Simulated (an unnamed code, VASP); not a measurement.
# Cross-check of HfO2 between VASP and the unnamed code, part 2 of 2

Aim: how closely do two programs agree when they are given the same cell, functional and k mesh? The cell is taken from a series of runs on this material, whose earlier steps may have relaxed, scaled, displaced or heated it; both programs get it as it stands.

VASP 6.6.1 and the unnamed code.

So far: Set-up; VASP: relaxation of cell and atoms, PBEsol.

**3. The unnamed code: relaxation of cell and atoms, PBEsol**

Level of this step: the unnamed code beside VASP: Kohn-Sham DFT, plane waves, PBEsol (unnamed code).

The unnamed code runs on its default PAW (the set named soft_2) files.

The same cell, functional and mesh now go to the unnamed code, which takes its cutoff from its data sets.

input.yaml reads:

```yaml
crystal:
  lattice:
    - [0.0, -2.5218796294, -2.5218796294]
    - [0.0, 2.5218796294, -2.5218796294]
    - [5.0437592588, 0.0, 0.0]
  atoms:
    - { symbol: Hf, position: [0.5, 0.5, 0.5] }
    - { symbol: Hf, position: [0.0, 0.0, 0.0] }
    - { symbol: O, position: [0.0, 0.5, 0.7936182595] }
    - { symbol: O, position: [0.5, 0.0, 0.2063817405] }
    - { symbol: O, position: [0.0, 0.5, 0.2936182595] }
    - { symbol: O, position: [0.5, 0.0, 0.7063817405] }
kpoints:
  mp_grid: { grid: [6, 6, 4] }
hamiltonian:
  xc: pbesol
scf:
  occupations: { method: fixed }
output:
  forces: true
  stress: true
  eigenvalues: true
  write_density: true
  write_potential: true
  elf: true
  volumetric_format: npy
relax:
  adjacent_minimum: "off"
  f_tol: 0.002
  max_steps: 120
  cell: { stress_tol: 0.03 }
```

The run is started by

```sh
$ dft run input.yaml --threads 4 --pin off --max-ram 7168MiB --backend cpu --events-out ev --progress --plain --runs-dir out
```

Numbers of over 12 decimals in the logs are rounded to 6 here.

The log of the run:

```text
Engine: dft, aarch64-unknown-linux-gnu
Pseudopotentials: kind: paw
Pseudopotential: Hf, paw, valence charge 26, recommended cutoff 420 eV (normal), Hf.paw
Pseudopotential: O, paw, valence charge 6, recommended cutoff 420 eV (normal), O.paw
Functional definition: PBEsol
  exchange = pbesol_x
  correlation = pbesol_c
Crystal: 6 atoms, lattice volume = 64.155 Å³
Basis set: ecut = 420 eV, 1245 PW (Γ), exchange–correlation on 48×48×72 points (8 copies of the dense FFT grid, shifted against one another)
Bands: 46, of which v1, the nominal top of the filled ones, is band 38 counted from 1 (37 counted from 0)
Symmetry: 16 space group operations
Space group: P42/nmc (ITA 137), of the structure as read, at distance tolerance 4.0e-5 Å
k-points: 30 of 144
Non-local potential: Hf, projectors of the file, l = 0: 3, l = 1: 2, l = 2: 2, l = 3: 3
Non-local potential: O, projectors of the file, l = 0: 2, l = 1: 2, l = 2: 1
PAW form: soft (Blöchl's): semilocal exchange-correlation on the pseudo side does not see the compensation charge
PAW frozen core: Hf, regenerated for the run's functional, and the local potential with it (the file was generated under x = pbe(κ = 0.804, μ = 0.219515), c = pbe(β = 0.066725))
PAW frozen core: O, regenerated for the run's functional, and the local potential with it (the file was generated under x = pbe(κ = 0.804, μ = 0.219515), c = pbe(β = 0.066725))
PAW one-centre angular grid: Hf, 590 points (default); XC on 64 Gauss nodes
PAW one-centre angular grid: O, 110 points (default); XC on 64 Gauss nodes
Initial density: superposition of atomic densities (neutral atoms: chi_scale 0, normalization atom), corrected by the library's trained network
Initial wavefunctions: pseudopotential atomic-orbital guess
Functional: x = pbesol(κ = 0.804, μ = 0.123457), c = pbesol(β = 0.046)
SCF iter   1: F=—  HF=-33450.307593 eV  |F-HF|=—  |Δ(HF+E_count)|=         —  Δρ=1.86e-2  dr2=1.75e-1  ethr=1.77e-3  ⟨swp⟩=4.1  Hψ=3842  notcnv=0  defer=133
preconditioner: auto → Resta (q_TF=auto, 2.806 Å⁻¹)  ε∞=5.6  [insulator: Δε(μ)=4.171 eV  Ē_g=18.263 eV  n_scr=28 (ndim 8)  ℏωp=39.3 eV  f_vac=0.055  ε∞_Penn≈5.6]
SCF iter   2: F=—  HF=-33450.262104 eV  |F-HF|=—  |Δ(HF+E_count)|=   4.55e-2  Δρ=3.08e-3  dr2=1.93e-3  ethr=2.30e-4  ⟨swp⟩=2.0  Hψ=2432  notcnv=0  defer=175
SCF iter   3: F=—  HF=-33450.262227 eV  |F-HF|=—  |Δ(HF+E_count)|=   1.24e-4  Δρ=1.62e-3  dr2=6.47e-4  ethr=2.54e-6  ⟨swp⟩=2.0  Hψ=2156  notcnv=0  defer=179
SCF iter   4: F=—  HF=-33450.262482 eV  |F-HF|=—  |Δ(HF+E_count)|=   2.55e-4  Δρ=8.22e-4  dr2=2.19e-4  ethr=8.52e-7  ⟨swp⟩=2.0  Hψ=2070  notcnv=0  defer=133
SCF iter   5: F=—  HF=-33450.262350 eV  |F-HF|=—  |Δ(HF+E_count)|=   1.32e-4  Δρ=2.02e-4  dr2=1.65e-5  ethr=2.88e-7  ⟨swp⟩=2.0  Hψ=2098  notcnv=0  defer=113
SCF iter   6: F=—  HF=-33450.262263 eV  |F-HF|=—  |Δ(HF+E_count)|=   8.72e-5  Δρ=3.47e-5  dr2=5.89e-7  ethr=2.17e-8  ⟨swp⟩=2.1  Hψ=2212  notcnv=0  defer=113
SCF iter   7: F=-33450.262263 eV  HF=-33450.262263 eV  |F-HF|=6.31e-9  |Δ(HF+E_count)|=   2.01e-7  Δρ=5.47e-6  dr2=2.66e-8  ethr=1.32e-10  ⟨swp⟩=15.1  Hψ=12869  notcnv=0
SCF 1 converged in 7 iterations: F = -33450.262263 eV  dr2 = 2.66e-8
  greatest PAW one-centre occupation: 0.999 electrons in one spin orbital (limit 2), on the Hf atom at site 1 (counted from 0), in its partial waves of l = 3
relax step   1: F+E_penalty+E_count = -33450.26226287 eV  Δ(F+E_penalty+E_count) = +0.000e0 eV  max|allowed force component| = 3.123e-2 eV/Å  Δτ_max = 0.0000 Å  P = +4.579 GPa  Ω = 64.155 Å³  (7 SCF iters, dr2 threshold 1.00e-7 eV, accepted)
[...]
relax step   9: F+E_penalty+E_count = -33450.30350533 eV  Δ(F+E_penalty+E_count) = -3.394e-4 eV  max|allowed force component| = 1.409e-4 eV/Å  Δτ_max = 0.0000 Å  P = +0.015 GPa  Ω = 65.725 Å³  stress off target by 3.24e-2 GPa  SCF on the basis re-selected at this cell (its energy is not comparable with the rows above)  (7 SCF iters)
[...]
relax step  10: F+E_penalty+E_count = -33450.30347197 eV  Δ(F+E_penalty+E_count) = +3.336e-5 eV  max|allowed force component| = 2.653e-5 eV/Å  Δτ_max = 0.0002 Å  P = +0.000 GPa  Ω = 65.731 Å³  energy of the carried Pulay correction = -3.411e-5 eV  (4 SCF iters, dr2 threshold 2.62e-9 eV, accepted)
[...]
relax step  11: F+E_penalty+E_count = -33450.30347198 eV  Δ(F+E_penalty+E_count) = -8.222e-10 eV  max|allowed force component| = 2.772e-5 eV/Å  Δτ_max = 0.0000 Å  P = +0.000 GPa  Ω = 65.731 Å³  stress off target by 1.80e-3 GPa  SCF on the basis re-selected at this cell (its energy is not comparable with the rows above)  (6 SCF iters)
basis re-selected at this cell: Δ(F+E_penalty+E_count) = -8.222e-10 eV, ΔP = +0.000 GPa vs the last step (what re-selecting the basis moved, of the pressure what is left beyond the Pulay correction that the steps carried, after the strain that the cell walked since its last selection, with what the two solves' SCF thresholds leave and, on support functions, any second-order correction that the steps lacked; it is no  [...]
SCF converged after 6 iterations
Free energy (F): -33450.303472 eV
Harris-Foulkes:  -33450.303472 eV  (|F-HF|=7.28e-12)
Internal energy: -33450.303472 eV  (E = F + TS)
E sigma→0 (E₀):  -33450.303472 eV
Fermi energy:    15.005367 eV
--- Per-component energies (eV) ---
  E_band       = 83.796026
  E_kinetic    = 1543.989154
  E_local      = -11602.894089  (includes V_loc(G=0)·N_el)
  E_nonlocal   = -2281.178752
  E_hartree    = 5314.797289
  E_xc         = -887.342420
  E_vxc        = -906.831876  (∫ρ·V_xc dr)
  E_paw        = -14222.984072  (= ΣΔE_a)
  E_vpaw       = 2701.107014  (= ΣTr[D̂ρ^β])
  E_aug_tail   = 0.010048  (compensation charges beyond the density's cutoff)
  E_ewald      = -11317.343964
  E_core_change = 2.643335  (= ΣΔE_core)
  E_smearing   = -0.000000  (= −TS)
  E_closure    = 0.000000  (closes the sum)
  Σ components = -33450.303472   (vs F -33450.303472, Δ=0.00e0)
--- Forces (eV/Å), atoms counted from 1 ---
  atom   1  Hf    -0.00000000     0.00000000     0.00000000
  atom   2  Hf     0.00000000     0.00000000     0.00000000
  atom   3  O      0.00002772     0.00000000    -0.00000000
  atom   4  O     -0.00002772    -0.00000000    -0.00000000
  atom   5  O      0.00002772     0.00000000     0.00000000
  atom   6  O     -0.00002772    -0.00000000     0.00000000
  max |Σ_I F_I| component: 1.39e-17 eV/Å
--- Stress (GPa, compression-positive) ---
        0.001803       0.000000       0.000000
        0.000000      -0.000270      -0.000000
        0.000000       0.000000      -0.000270
  P = ⅓ Tr σ = 0.0004 GPa (0.004 kbar)
--- Band table (eV; the first three rows and the last of 30) ---
  k-point 0: bands = [... 34 lower, 14.4049, 14.8823, 14.9221, 14.9221, 19.5749, 19.6260, 20.7898, 21.1174, ... 4 higher]
  k-point 1: bands = [... 34 lower, 14.0913, 14.0913, 14.9585, 14.9585, 19.8100, 19.9030, 20.7988, 20.8551, ... 4 higher]
  k-point 2: bands = [... 34 lower, 14.3807, 14.3807, 14.9934, 14.9934, 20.2948, 20.2948, 20.5594, 20.5594, ... 4 higher]
  k-point 29: bands = [... 34 lower, 13.6017, 13.6017, 15.0054, 15.0054, 20.8916, 20.8916, 21.1368, 21.1368, ... 4 higher]
--- Relaxed structure (8 steps of the walk, 7 accepted, 3 SCFs on fresh bases) ---
  F+E_penalty+E_count = -33450.30347198 eV   max|allowed force component| = 2.772e-5 eV/Å   (the final SCF, on the basis selected at the relaxed cell)
  cell:  # Å, volume = 65.7311 Å³
    - [0, -2.522291, -2.522291]
    - [0, 2.522291, -2.522291]
    - [5.165952, 0, 0.0]
  atoms:
    - { symbol: Hf, position: [0.500000, 0.500000, 0.500000] }
    - { symbol: Hf, position: [0, 0, 0] }
    - { symbol: O, position: [0.0, 0.500000, 0.799901] }
    - { symbol: O, position: [0.500000, 0.0, 0.200099] }
    - { symbol: O, position: [0.0, 0.500000, 0.299901] }
    - { symbol: O, position: [0.500000, 0.0, 0.700099] }
```

It took 19 s on 4 threads of Arm Neoverse V1, shared host.

**4. Side by side**

Known differences besides the potentials themselves: fixed occupations in the unnamed code, narrow Gaussian smearing in VASP; the data sets hold 76 valence electrons in the unnamed code (on its default PAW (the set named soft_2) files) and 44 in VASP; the cutoff is 420 eV in the unnamed code and 600 eV in VASP; the unnamed code makes its cores anew for this functional, VASP keeps those of its PBE data sets; the unnamed code adds a Pulay correction to the stress that steers its cell, VASP none. Total energies have different zeros and are not compared.

Both answers:

```tsv
quantity	unnamed code	VASP	difference
volume (Å³)	65.73	64.68	+1.63 %
edge a after relaxation, in the typed setting (Å)	3.567	3.551	+0.45 %
edge c after relaxation, in the typed setting (Å)	5.166	5.130	+0.71 %
```

VASP's last cycles still show a density residual of 3e-03, so its state may not be settled.

**5. Results**

```
difference in volume (relaxation of cell and atoms, PBEsol) : 1.6 %
```

**Reading.** The difference in volume is 1.6 % (relaxation of cell and atoms, PBEsol), beyond the 1.2 % picked in this series as the mark of a large difference, as far as the stopping tolerances let one tell. The data sets hold unlike numbers of valence electrons (76 in the unnamed code and 44 in VASP), so part of the differences may come from the potentials. What causes the difference of the relaxation of cell and atoms, PBEsol pair stays open here. 2 further pairs of this series are not shown here. How closely two codes agree says nothing of how well the functional describes the real material.

[Lines on the potential files, build, host, timing and source positions are cut from VASP's logs without a mark.]

[Logs are printed without paths, hosts, clocks, repeated set-up lines and the standing remarks that a program may print on its own settings, such as how far it seeks lower states.]

[Hosts, paths, dates, database ids (printed as entryN), source tags and the programs' standing remarks are cut or masked in the printed files.]

[VASP runs that did not converge can be left out without a line of their own.]
